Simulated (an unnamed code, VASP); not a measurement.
# SnS2 (Berndtite-2T) in two plane-wave programs, part 2 of 2

One calculation is typed for both programs; each brings its own data sets. How far apart do they land? The cell is taken from a series of runs on this material, whose earlier steps may have relaxed, scaled, displaced or heated it; both programs get it as it stands. Other levels of theory on this material are compared in a session of their own.

VASP 6.6.1 and the unnamed code.

So far: The starting structure; the unnamed code: relaxation of cell and atoms, PBEsol with D3(BJ).

## 3. VASP: relaxation of cell and atoms, PBEsol with D3(BJ)

Level of this step: PBEsol with D3(BJ); plane waves and PAW (S, Sn_d) (VASP).

The same cell, functional and mesh now go to VASP, with its own data sets.

Lines of VASP's logs that name or quote its potential files are left out.

INCAR

```
SYSTEM = SnS2
PREC = Accurate
ENCUT = 500
EDIFF = 1E-07
NELM = 120
ISMEAR = 0
SIGMA = 0.01
LREAL = .FALSE.
ALGO = Normal
GGA = PS
IVDW = 12
NBANDS = 19
LORBIT = 11
LWAVE = .FALSE.
LCHARG = .FALSE.
ISIF = 3
IBRION = 2
NSW = 80
EDIFFG = -0.005
LASPH = .TRUE.
GGA_COMPAT = .FALSE.
NELMIN = 4
EFERMI = MIDGAP
KPAR = 2
```

POSCAR

```
SnS2
1.0
    3.6260970000      0.0000000000      0.0000000000
   -1.8130480000      3.1402920000      0.0000000000
    0.0000000000      0.0000000000      5.5734020000
S Sn
2 1
Direct
    0.3333332414      0.6666666667      0.2644108571
    0.6666664828      0.3333333333      0.7355891429
    0.0000000000      0.0000000000      0.0000000000
```

KPOINTS

```
Automatic mesh
0
Gamma
9 9 6
0 0 0
```

Potentials, in the order of the species: S and Sn_d (PBE family, release 64).

Started as:

```
> mpirun -np 2 vasp_std
```

Numbers of over 12 decimals in the logs are rounded to 6 here.

What it wrote:

```text
[banner, memory and clock lines left out]
running    2 mpi-ranks, on    1 nodes
 distrk:  each k-point on    1 cores,    2 groups
 distr:  one band on    1 cores,    1 groups

 POSCAR found type information on POSCAR S Sn
 POSCAR found :  2 types and       3 ions
|                                                                             |
|               ----> ADVICE to this user running VASP <----                  |
|                                                                             |
|     You enforced a specific xc type in the INCAR file but a different       |
|     [... a line on the potential file left out ...]
|     I HOPE YOU KNOW WHAT YOU ARE DOING!                                     |
|                                                                             |

 LDA part: xc-table for (Slater+PW92), standard interpolation
 POSCAR, INCAR and KPOINTS ok, starting setup
 FFT: planning ... GRIDC
 FFT: planning ... GRID_SOFT
 FFT: planning ... GRID
 WAVECAR not read
 entering main loop
       N       E                     dE             d eps       ncg     rms          rms(c)
DAV:   1     0.206185291807E+03    0.20619E+03   -0.12314E+04  2418   0.162E+03
DAV:   2     0.870507277662E+01   -0.19748E+03   -0.19069E+03  2561   0.408E+02
DAV:   3    -0.138517843015E+02   -0.22557E+02   -0.21748E+02  2842   0.119E+02
DAV:   4    -0.146569160722E+02   -0.80513E+00   -0.80334E+00  2926   0.233E+01
DAV:   5    -0.146782161300E+02   -0.21300E-01   -0.21297E-01  3324   0.389E+00    0.908E+00
DAV:   6    -0.142688307117E+02    0.40939E+00   -0.80852E-01  3581   0.109E+01    0.626E+00
DAV:   7    -0.142350119796E+02    0.33819E-01   -0.26349E-01  3083   0.371E+00    0.161E+00
DAV:   8    -0.142318770850E+02    0.31349E-02   -0.27457E-02  3165   0.169E+00    0.649E-01
DAV:   9    -0.142318218608E+02    0.55224E-04   -0.21386E-03  2664   0.349E-01    0.150E-01
DAV:  10    -0.142318158898E+02    0.59710E-05   -0.28681E-04  3130   0.115E-01    0.746E-02
DAV:  11    -0.142318334133E+02   -0.17523E-04   -0.30040E-05  2614   0.346E-02    0.116E-02
DAV:  12    -0.142318351014E+02   -0.16881E-05   -0.20144E-06  2977   0.104E-02    0.120E-02
DAV:  13    -0.142318356901E+02   -0.58865E-06   -0.10839E-06  2581   0.755E-03    0.229E-03
DAV:  14    -0.142318356937E+02   -0.36453E-08   -0.64054E-08  1970   0.178E-03
   1 F= -.15150017E+02 E0= -.15150017E+02  d E =-.151500E+02
 curvature:   0.00 expect dE= 0.000E+00 dE for cont linesearch  0.000E+00
 trial: gam= 0.00000 g(F)=  0.377E-06 g(S)=  0.400E-04 ort = 0.000E+00 (trialstep = 0.100E+01)
 search vector abs. value=  0.404E-04
 bond charge predicted
       N       E                     dE             d eps       ncg     rms          rms(c)
DAV:   1    -0.142308794685E+02    0.95622E-03   -0.71282E-03  3044   0.130E+00    0.112E-01
DAV:   2    -0.142306403155E+02    0.23915E-03   -0.46374E-04  3110   0.345E-01    0.472E-02
DAV:   3    -0.142305740722E+02    0.66243E-04   -0.18252E-04  3110   0.208E-01    0.120E-02
DAV:   4    -0.142305741167E+02   -0.44412E-07   -0.12102E-05  2519   0.299E-02    0.614E-03
DAV:   5    -0.142305744046E+02   -0.28790E-06   -0.73749E-07  3611   0.113E-02    0.223E-03
DAV:   6    -0.142305747540E+02   -0.34941E-06   -0.96972E-08  1334   0.363E-03    0.406E-04
DAV:   7    -0.142305747702E+02   -0.16213E-07   -0.18219E-08  1277   0.185E-03
   2 F= -.15150021E+02 E0= -.15150021E+02  d E =-.492533E-05
 trial-energy change:   -0.000005  1 .order   -0.000004   -0.000040    0.000033
 step:   0.5753(harm=  0.5490)  dis= 0.00005  next Energy=   -15.150028 (dE=-0.119E-04)
 bond charge predicted
       N       E                     dE             d eps       ncg     rms          rms(c)
DAV:   1    -0.142311753489E+02   -0.60059E-03   -0.12872E-03  3029   0.554E-01    0.477E-02
DAV:   2    -0.142311332729E+02    0.42076E-04   -0.83867E-05  3095   0.146E-01    0.201E-02
DAV:   3    -0.142311210017E+02    0.12271E-04   -0.33033E-05  3095   0.885E-02    0.508E-03
DAV:   4    -0.142311201281E+02    0.87364E-06   -0.21821E-06  2460   0.127E-02    0.260E-03
DAV:   5    -0.142311195227E+02    0.60540E-06   -0.10795E-07  1682   0.477E-03    0.101E-03
DAV:   6    -0.142311193150E+02    0.20775E-06   -0.46738E-08  1233   0.221E-03    0.223E-04
DAV:   7    -0.142311193442E+02   -0.29259E-07   -0.89737E-09  1214   0.115E-03
   3 F= -.15150028E+02 E0= -.15150028E+02  d E =-.114833E-04
 curvature:  -0.27 expect dE=-0.109E-05 dE for cont linesearch -0.273E-07
 trial: gam= 0.14839 g(F)=  0.235E-05 g(S)=  0.164E-05 ort =-0.201E-05 (trialstep = 0.915E+00)
 search vector abs. value=  0.428E-05
 reached required accuracy - stopping structural energy minimisation
```

Hardware: 2 MPI ranks of Intel Xeon Platinum 8259CL at 2.50GHz (Skylake/Cascade Lake), shared host.

From OUTCAR (step 3):

```text
ion  position               nearest neighbor table
   1  0.333  0.667  0.264-   3 2.56   3 2.56   3 2.56
   2  0.667  0.333  0.736-   3 2.56   3 2.56   3 2.56
   3  0.000  0.000  0.000-   1 2.56   2 2.56   1 2.56   2 2.56   2 2.56   1 2.56

  LATTYP: Found a hexagonal cell.
 ALAT       =     3.6260970000
 C/A-ratio  =     1.5370250713

 Subroutine GETGRP returns: Found 12 space group operations
 (whereof 12 operations were pure point group operations)

The static configuration has the point symmetry D_3d.

 Found     62 irreducible k-points:

   k-points           NKPTS =     62   k-points in BZ     NKDIM =     62   number of bands    NBANDS=     19

   dimension x,y,z NGX =    28 NGY =   28 NGZ =   42
   dimension x,y,z NGXF=    56 NGYF=   56 NGZF=   84

   ENCUT  =  500.0 eV  36.75 Ry    6.06 a.u.   6.61  6.61 10.16*2*pi/ulx,y,z

   NELECT =      26.0000    total number of electrons

 k-points in reciprocal lattice and weights: Automatic mesh
   0.00000000  0.00000000  0.00000000       0.002
   0.11111111  0.00000000  0.00000000       0.012
   0.22222222 -0.00000000  0.00000000       0.012
   0.33333333 -0.00000000  0.00000000       0.012
   0.44444444 -0.00000000  0.00000000       0.012
   0.11111111  0.11111111  0.00000000       0.012
   0.22222222  0.11111111  0.00000000       0.025
   0.33333333  0.11111111  0.00000000       0.025
   0.44444444  0.11111111  0.00000000       0.012
[...]
0.33333333  0.22222222  0.50000000       0.025
   0.33333333  0.33333333  0.50000000       0.004

 Edisp (eV)   -0.91945

 average (electrostatic) potential at core
       1 -85.0836       2 -85.0836       3-100.7582

 E-fermi :   6.2361

 k-point     1 :       0.0000    0.0000    0.0000
  band No.  band energies     occupation
    ...
      9       4.8142      2.00000
     10       4.8142      2.00000
     11       4.9943      2.00000
     12       4.9943      2.00000
     13       5.7407      2.00000
     14       7.3616      0.00000
     15       8.9631      0.00000
     16      10.9185      0.00000
     17      10.9185      0.00000
     18      14.5853      0.00000
    ...

 k-point     2 :       0.1111    0.0000    0.0000
  band No.  band energies     occupation
    ...
      9       3.5883      2.00000
     10       4.2780      2.00000
     11       4.5011      2.00000
     12       5.2841      2.00000
     13       5.7390      2.00000
     14       8.1231      0.00000
     15       9.6044      0.00000
     16      10.5937      0.00000
     17      11.1387      0.00000
     18      13.8995      0.00000
    ...

 k-point     3 :       0.2222   -0.0000    0.0000
  band No.  band energies     occupation
    ...
      9       2.0346      2.00000
     10       3.3881      2.00000
     11       3.6127      2.00000
     12       5.3718      2.00000
     13       5.4963      2.00000
     14       8.2689      0.00000
     15      10.0141      0.00000
     16      11.4417      0.00000
     17      11.4540      0.00000
     18      12.6308      0.00000
    ...

 Edisp (eV)   -0.91891

  Total      -0.00157    -0.00157     0.00986    -0.00000    -0.00000     0.00000
  in kB      -0.03963    -0.03963     0.24910    -0.00000    -0.00000     0.00000
  external pressure =        0.06 kB  Pullay stress =        0.00 kB

  energy-cutoff  :      500.00
  volume of cell :       63.42
      direct lattice vectors                 reciprocal lattice vectors
     3.624986664 -0.000000000  0.000000000     0.275863084  0.159269588 -0.000000000
    -1.812492832  3.139330421  0.000000000     0.000000000  0.318539263 -0.000000000
     0.000000000  0.000000000  5.572512030    -0.000000000 -0.000000000  0.179452282

 POSITION                                       TOTAL-FORCE (eV/Angst)
 -----------------------------------------------------------------------------------
     -0.00000      2.09289      1.47338        -0.000000      0.000000      0.004931
      1.81249      1.04644      4.09913         0.000000     -0.000000     -0.004931
     -0.00000      0.00000      0.00000        -0.000000      0.000000      0.000000
 -----------------------------------------------------------------------------------
    total drift:                                0.000505     -0.000000     -0.000000

  FREE ENERGIE OF THE ION-ELECTRON SYSTEM (eV)
  ---------------------------------------------------
  free  energy   TOTEN  =       -15.1500279927 eV

  energy  without entropy=      -15.1500279927  energy(sigma->0) =      -15.15002799

 reached required accuracy - stopping structural energy minimisation

 total charge
# of ion       s       p       d       tot
------------------------------------------
    1        1.363   2.318   0.000   3.680
    2        1.363   2.318   0.000   3.680
    3        1.025   1.076  10.157  12.258
--------------------------------------------------
tot          3.750   5.711  10.157  19.618

[... 3 further parts left out ...]
```

CONTCAR:

```
SnS2
   1.00000000000000
     3.6249866640095698   -0.0000000001767886    0.0000000000000000
    -1.8124928323109917    3.1393304210228816    0.0000000000000000
     0.0000000000000000    0.0000000000000000    5.5725120300849929
  S               Sn
     2     1
Direct
     0.3333332413999983    0.6666666667000030    0.2644010200613764
     0.6666664827999966    0.3333333332999970    0.7355989799386236
     0.0000000000000000    0.0000000000000000    0.0000000000000000
```

The run keeps the 12 symmetry operations of its start, so it cannot find a distortion of lower symmetry.

## 4. Side by side

Known differences besides the potentials themselves: fixed occupations in the unnamed code, narrow Gaussian smearing in VASP; the cutoff is 420 eV in the unnamed code and 500 eV in VASP; the unnamed code makes its cores anew for this functional, VASP keeps those of its PBE data sets; the unnamed code adds a Pulay correction to the stress that steers its cell, VASP none. Total energies have different zeros and are not compared.

Both answers:

```csv
quantity,unnamed code,VASP,difference
volume (Å³),63.46,63.42,+0.08 %
"edge a after relaxation, in the typed setting (Å)",3.626,3.625,+0.03 %
"edge c after relaxation, in the typed setting (Å)",5.573,5.572,+0.02 %
```

## 5. Results

| Item | Value |
| --- | --- |
| difference in volume (relaxation of cell and atoms, PBEsol with D3(BJ)) | 0.077 % |

**Reading.** The difference in volume is 0.077 % (relaxation of cell and atoms, PBEsol with D3(BJ)), within the 1.2 % picked in this series as the mark of a large difference, as far as the stopping tolerances let one tell. 13 further pairs of this series are not shown here. How closely two codes agree says nothing of how well the functional describes the real material.

[Lines on the potential files, build, host, timing and source positions are cut from VASP's logs without a mark.]

[Logs are printed without paths, hosts, clocks, repeated set-up lines and the standing remarks that a program may print on its own settings, such as how far it seeks lower states.]

[Hosts, paths, dates, database ids (printed as entryN), source tags and the programs' standing remarks are cut or masked in the printed files.]

[VASP runs that did not converge can be left out without a line of their own.]
